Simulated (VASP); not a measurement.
# GW on AlAs

How does the gap of AlAs change from the starting functional to GW? The cell is of the zinc-blende type, one of the forms listed for this formula. The start is a cell from a database of measured crystal structures.

Main program and level: VASP 6.6.1; PBE; plane waves and PAW (Al_GW, As_GW), in the first sound run; inputs show where later runs differ.

Report form: the programs' logs are mostly left out.

### 1. The starting structure

It takes space group F-43m (No. 216, cubic). The conventional cell has a = 5.661 Å, b = 5.661 Å, c = 5.661 Å, α = 90.00°, β = 90.00°, γ = 90.00°. Nearest to Al lie 4 As at 2.45 Å. As has 4 Al at 2.45 Å nearest. Farther neighbours are not listed.

### 2. Ground state

The orbitals come from a self-consistent PBE run with a tight EDIFF and a narrow smearing. KPOINTS_OPT adds the bands along a path, which shows whether the mesh holds the band edges.

The input, INCAR:

```
SYSTEM = AlAs
PREC = Accurate
ENCUT = 300
EDIFF = 1E-08
NELM = 100
ISMEAR = 0
SIGMA = 0.01
LREAL = .FALSE.
ALGO = Normal
GGA = PE
NBANDS = 10
LORBIT = 11
LWAVE = .TRUE.
LCHARG = .FALSE.
KPAR = 8
```

The input, POSCAR:

```
AlAs
1.0
    0.0000000000      2.8304000000      2.8304000000
    2.8304000000      0.0000000000      2.8304000000
    2.8304000000      2.8304000000      0.0000000000
Al As
1 1
Direct
    0.0000000000      0.0000000000      0.0000000000
    0.2500000000      0.2500000000      0.2500000000
```

The input, KPOINTS:

```
Automatic mesh
0
Gamma
6 6 6
0 0 0
```

The input, KPOINTS_OPT:

```
Line mode
12
Line-mode
Reciprocal
  0.00000000   0.00000000   0.00000000 GAMMA
  0.50000000   0.00000000   0.50000000 X

  0.50000000   0.00000000   0.50000000 X
  0.50000000   0.25000000   0.75000000 W

  0.50000000   0.25000000   0.75000000 W
  0.37500000   0.37500000   0.75000000 K

  0.37500000   0.37500000   0.75000000 K
  0.00000000   0.00000000   0.00000000 GAMMA

  0.00000000   0.00000000   0.00000000 GAMMA
  0.50000000   0.50000000   0.50000000 L

  0.50000000   0.50000000   0.50000000 L
  0.62500000   0.25000000   0.62500000 U

  0.62500000   0.25000000   0.62500000 U
  0.50000000   0.25000000   0.75000000 W

  0.50000000   0.25000000   0.75000000 W
  0.50000000   0.50000000   0.50000000 L

  0.50000000   0.50000000   0.50000000 L
  0.37500000   0.37500000   0.75000000 K

  0.62500000   0.25000000   0.62500000 U
  0.50000000   0.00000000   0.50000000 X
```

The projector-augmented-wave data sets are Al_GW and As_GW (PBE family, release 64).

On the command line:

```sh
mpirun -np 8 vasp_std
```

Run time: 7.6 s. Hardware: 8 MPI ranks of AMD EPYC 7R43, shared host; peak memory 0.83 GiB; 53 s of CPU time.

This step gave:

```yaml
free_energy_toten: -9.372 eV
fermi_energy: 3.527 eV
pressure: 2.699 GPa
least_gap_on_mesh_and_path: 1.432 eV
least_direct_gap_on_mesh_and_path: 2.047 eV
```

The highest empty bands on the path are converged less tightly, to about 0.1 eV. Electronic bands along the path, in eV, zero at the valence-band top; v1 is the highest filled band, c1 the lowest empty one:

```csv
point,v3,v2,v1,c1,c2,c3,c4
Γ,0.00,0.00,0.00,2.05,4.28,4.28,4.28
0.55 of the way,-3.52,-1.48,-1.48,2.40,3.56,7.19,7.19
X,-5.43,-2.18,-2.18,1.43,2.29,10.33,10.33
0.45 of the way,-5.31,-2.63,-2.50,2.33,3.22,8.40,9.12
W,-5.09,-3.18,-2.83,4.33,5.64,5.70,6.05
0.55 of the way,-5.14,-3.34,-2.25,3.00,5.06,6.84,7.52
K,-5.18,-3.42,-1.80,2.23,4.97,8.17,8.32
0.45 of the way,-3.96,-2.25,-0.57,3.68,5.15,5.35,5.96
Γ,0.00,0.00,0.00,2.05,4.28,4.28,4.28
0.45 of the way,-3.05,-0.42,-0.42,2.68,4.88,4.88,6.10
L,-5.58,-0.83,-0.83,2.14,4.68,4.68,7.75
0.45 of the way,-5.37,-2.29,-1.19,3.01,4.80,5.67,7.89
U,-5.18,-3.42,-1.80,2.23,4.97,8.17,8.32
0.55 of the way,-5.13,-3.31,-2.39,3.28,5.10,6.58,7.23
W,-5.09,-3.18,-2.83,4.33,5.64,5.70,6.05
0.55 of the way,-5.31,-2.51,-1.43,3.56,4.21,6.35,7.81
L,-5.58,-0.83,-0.83,2.14,4.68,4.68,7.75
0.45 of the way,-5.37,-2.29,-1.19,3.01,4.80,5.67,7.89
K,-5.18,-3.42,-1.80,2.23,4.97,8.17,8.32
jump to U,-5.18,-3.42,-1.80,2.23,4.97,8.17,8.32
0.55 of the way,-5.37,-2.64,-2.10,1.75,2.89,9.64,9.69
X,-5.43,-2.18,-2.18,1.43,2.29,10.33,10.33
```

Of the projections kept (Al, As), the largest for each band there; the rest of the weight can lie on other orbitals:

```csv
point,v3,v2,v1,c1,c2,c3,c4
Γ,As 0.84,As 0.84,As 0.84,As 0.61,Al 0.76,Al 0.76,Al 0.76
X,Al 0.57,As 0.72,As 0.72,Al 0.55,Al 0.65,Al 0.50,Al 0.50
W,Al 0.61,As 0.75,As 0.67,As 0.77,As 0.56,Al 0.64,Al 0.65
K,Al 0.59,As 0.71,As 0.73,Al 0.59,As 0.55,As 0.51,Al 0.57
Γ,As 0.84,As 0.84,As 0.84,As 0.61,Al 0.76,Al 0.76,Al 0.76
L,As 0.51,As 0.77,As 0.77,Al 0.58,Al 0.65,Al 0.65,As 0.71
```

The cell has a gap of 1.43 eV on mesh and path and a pressure of +2.7 GPa, which holds the misfit of the given cell and coordinates with this functional, and any error of cutoff, mesh and data sets. Spin-orbit coupling is left out, which can shift or reorder these edges.

### 3. Empty bands

ALGO = Exact makes the empty bands from the converged ground state in one step. LOPTICS writes the k-derivatives of the orbitals (WAVEDER), which give the long-wavelength limit of the screening.

The input, INCAR:

```
SYSTEM = AlAs
PREC = Accurate
ENCUT = 300
ISMEAR = 0
SIGMA = 0.01
LREAL = .FALSE.
GGA = PE
NBANDS = 104
ALGO = Exact
NELM = 1
LWAVE = .TRUE.
LCHARG = .FALSE.
LOPTICS = .TRUE.
NEDOS = 1000
CSHIFT = 0.1
```

POSCAR is that of step 2.

KPOINTS is that of step 2.

On the command line:

```sh
mpirun -np 8 vasp_std
```

Elapsed: 5.8 s, on 8 MPI ranks; peak memory 0.71 GiB.

The gap is read on the k-mesh alone, so it is an upper bound where the band edges lie off the mesh.

This step gave:

```yaml
gap_on_the_k_mesh: 1.432 eV
least_direct_gap_on_the_k_mesh: 2.047 eV
```

WAVECAR now holds 104 bands for 8 electrons. Its independent-particle dielectric tensor has xx, yy, zz = 11.5, 11.5, 11.5 on this mesh, which isn't tested for convergence in mesh or bands and lacks local fields.

### 4. G0W0, ENCUTGW 100, bands in the sums 104

This step: G0W0 on PBE; plane waves and PAW (Al_GW, As_GW) (VASP 6.6.1).

G0W0 keeps orbitals and screening fixed and shifts each of the lowest NBANDSGW levels once.

The input, INCAR:

```
SYSTEM = AlAs
PREC = Accurate
ENCUT = 300
ISMEAR = 0
SIGMA = 0.01
LREAL = .FALSE.
GGA = PE
NBANDS = 104
ALGO = EVGW0
NELMGW = 1
ENCUTGW = 100
NOMEGA = 48
PRECFOCK = Fast
NBANDSGW = 16
LWAVE = .FALSE.
LCHARG = .FALSE.
```

POSCAR is that of step 3.

KPOINTS is that of step 3.

On the command line:

```sh
mpirun -np 8 vasp_std
```

Elapsed: 1.8 min, on 8 MPI ranks; peak memory 1.3 GiB; 14 min of CPU time.

This step gave:

* quasiparticle gap on the mesh: 1.965 eV
* smallest direct quasiparticle gap on the mesh: 3.022 eV
* gap of the starting orbitals on the mesh: 1.432 eV

GW takes the gap from 1.432 to 1.965 eV. Spin-orbit coupling is left out. The value holds for 104 bands, ENCUTGW = 100 eV and this mesh, and isn't shown to be converged in them.

### 5. Empty bands

This step: PBE; plane waves and PAW (Al_GW, As_GW) (VASP 6.6.1).

The empty bands are made again, for the run that follows.

The input, INCAR:

```
SYSTEM = AlAs
PREC = Accurate
ENCUT = 300
ISMEAR = 0
SIGMA = 0.01
LREAL = .FALSE.
GGA = PE
NBANDS = 176
ALGO = Exact
NELM = 1
LWAVE = .TRUE.
LCHARG = .FALSE.
LOPTICS = .TRUE.
NEDOS = 1000
CSHIFT = 0.1
```

POSCAR is that of step 4.

KPOINTS is that of step 4.

On the command line:

```sh
mpirun -np 8 vasp_std
```

The job ended after 5.8 s (8 MPI ranks; peak memory 0.72 GiB).

WAVECAR now holds 176 bands for 8 electrons.

### 6. G0W0, ENCUTGW 140, bands in the sums 176

This step: G0W0 on PBE; plane waves and PAW (Al_GW, As_GW) (VASP 6.6.1).

ENCUTGW rises to 140 eV and the bands with it, to about the number of plane waves under that cutoff.

The input, INCAR:

```
SYSTEM = AlAs
PREC = Accurate
ENCUT = 300
ISMEAR = 0
SIGMA = 0.01
LREAL = .FALSE.
GGA = PE
NBANDS = 176
ALGO = EVGW0
NELMGW = 1
ENCUTGW = 140
NOMEGA = 48
PRECFOCK = Fast
NBANDSGW = 16
LWAVE = .FALSE.
LCHARG = .FALSE.
```

POSCAR is that of step 5.

KPOINTS is that of step 5.

On the command line:

```sh
mpirun -np 8 vasp_std
```

Wall time 2.6 min (8 MPI ranks); peak memory 1.7 GiB; 20 min of CPU time.

The gap is now 2.049 eV, +84 meV against the GW run before. Spin-orbit coupling is left out.

### 7. Empty bands

This step: PBE; plane waves and PAW (Al_GW, As_GW) (VASP 6.6.1).

The input, INCAR:

```
SYSTEM = AlAs
PREC = Accurate
ENCUT = 300
ISMEAR = 0
SIGMA = 0.01
LREAL = .FALSE.
GGA = PE
NBANDS = 256
ALGO = Exact
NELM = 1
LWAVE = .TRUE.
LCHARG = .FALSE.
LOPTICS = .TRUE.
NEDOS = 1000
CSHIFT = 0.1
```

POSCAR is that of step 6.

KPOINTS is that of step 6.

On the command line:

```sh
mpirun -np 8 vasp_std
```

It took 5.6 s on 8 MPI ranks; peak memory 0.74 GiB; 38 s of CPU time.

WAVECAR now holds 256 bands for 8 electrons.

### 8. G0W0, ENCUTGW 180, bands in the sums 256

This step: G0W0 on PBE; plane waves and PAW (Al_GW, As_GW) (VASP 6.6.1).

ENCUTGW rises to 180 eV and the bands with it, to about the number of plane waves under that cutoff.

The input, INCAR:

```
SYSTEM = AlAs
PREC = Accurate
ENCUT = 300
ISMEAR = 0
SIGMA = 0.01
LREAL = .FALSE.
GGA = PE
NBANDS = 256
ALGO = EVGW0
NELMGW = 1
ENCUTGW = 180
NOMEGA = 48
PRECFOCK = Fast
NBANDSGW = 16
LWAVE = .FALSE.
LCHARG = .FALSE.
```

POSCAR is that of step 7.

KPOINTS is that of step 7.

On the command line:

```sh
mpirun -np 8 vasp_std
```

Wall time 4.5 min (8 MPI ranks); peak memory 2.2 GiB.

The gap is now 2.089 eV, +40 meV against the GW run before. Spin-orbit coupling is left out.

### 9. Empty bands

This step: PBE; plane waves and PAW (Al_GW, As_GW) (VASP 6.6.1).

The input, INCAR:

```
SYSTEM = AlAs
PREC = Accurate
ENCUT = 300
ISMEAR = 0
SIGMA = 0.01
LREAL = .FALSE.
GGA = PE
NBANDS = 344
ALGO = Exact
NELM = 1
LWAVE = .TRUE.
LCHARG = .FALSE.
LOPTICS = .TRUE.
NEDOS = 1000
CSHIFT = 0.1
```

POSCAR is that of step 8.

KPOINTS is that of step 8.

On the command line:

```sh
mpirun -np 8 vasp_std
```

The job ended after 6.6 s (8 MPI ranks; peak memory 0.68 GiB; 45 s of CPU time).

WAVECAR now holds 344 bands for 8 electrons.

### 10. G0W0, ENCUTGW 220, bands in the sums 344

This step: G0W0 on PBE; plane waves and PAW (Al_GW, As_GW) (VASP 6.6.1).

ENCUTGW rises to 220 eV and the bands with it, to about the number of plane waves under that cutoff.

The input, INCAR:

```
SYSTEM = AlAs
PREC = Accurate
ENCUT = 300
ISMEAR = 0
SIGMA = 0.01
LREAL = .FALSE.
GGA = PE
NBANDS = 344
ALGO = EVGW0
NELMGW = 1
ENCUTGW = 220
NOMEGA = 48
PRECFOCK = Fast
NBANDSGW = 16
LWAVE = .FALSE.
LCHARG = .FALSE.
```

POSCAR is that of step 9.

KPOINTS is that of step 9.

On the command line:

```sh
mpirun -np 8 vasp_std
```

Wall time 7.2 min (8 MPI ranks); peak memory 2.9 GiB; 57 min of CPU time.

The gap is now 2.115 eV, +26 meV against the GW run before. Spin-orbit coupling is left out.

### 11. Summary

This step: GW series: G0W0 on PBE; plane waves and PAW (VASP 6.6.1).

No new run; the numbers come from the runs before.

This step gave:

- gap extrapolated to a complete basis: 2.182 eV
- direct gap extrapolated to a complete basis: 3.095 eV

Cost is wall time times ranks on a shared host, with the step that makes the empty bands. GW runs:

```csv
level,bands,ENCUTGW (eV),NOMEGA,k mesh,starting gap (eV),quasiparticle gap (eV),direct gap (eV),cost (core minutes)
G0W0,104,100,48,6x6x6,1.432,1.964,3.022,15.44
G0W0,176,140,48,6x6x6,1.432,2.049,3.062,21.31
G0W0,256,180,48,6x6x6,1.432,2.089,3.072,37.03
G0W0,344,220,48,6x6x6,1.432,2.115,3.078,58.76
```

### 12. What came out

- G0W0 on PBE, 344 bands, ENCUTGW 220 eV, NOMEGA 48, mesh 6×6×6: 1.432 → 2.115 eV
- G0W0 on PBE, 104 bands, ENCUTGW 100 eV, NOMEGA 48, mesh 6×6×6: 1.432 → 1.965 eV
- gap at a complete basis (linear in ENCUTGW^-3/2): 2.18 eV

What this shows: G0W0 gives a quasiparticle gap of 2.115 eV on the mesh, 0.68 eV over the PBE gap on the same mesh. On mesh and path the starting valence top lies at Γ and the conduction bottom at (0.5, 0.5, 0), so the starting gap is indirect. Both points lie on the GW mesh. The steps of the series move the gap by +84, +40, +26 meV; the last costs 1.6 times the one before. The last step lies within a tolerance of 30 meV, picked for this account, and the last two together move the gap by +66 meV. The highest response cutoffs exceed two thirds of ENCUT (300 eV), VASP's default share, so the orbitals' own basis can flatten the end of the series. Extrapolated from the last three points to a complete basis, the gap is 2.18 eV, +67 meV from the dearest run. The extrapolation removes the error of the response basis alone, at this mesh, ENCUT and data set. Spin-orbit coupling is left out; with As in the cell it can split or shift band edges, by an amount that depends on which atoms form them and isn't tested here. Not tabulated here, as repeats of values shown or as unfit to read for their mesh, reference level or band range: eps2 curves (empty bands); eps1 curves and static values (empty bands); gaps (empty bands).

[Lines on the potential files, build, host, timing and source positions are cut from VASP's logs without a mark.]

[Logs are printed without paths, hosts, clocks, repeated set-up lines and the standing remarks that a program may print on its own settings, such as how far it seeks lower states.]

[Hosts, paths, dates, database ids (printed as entryN), source tags and the programs' standing remarks are cut or masked in the printed files.]

[Pressures printed for these runs are not shown converged in the cutoff: they can be off by several GPa and have the wrong sign.]

[In band tables of VASP the shares of atoms and orbitals are scaled to a sum of 1 inside the atoms' spheres.]
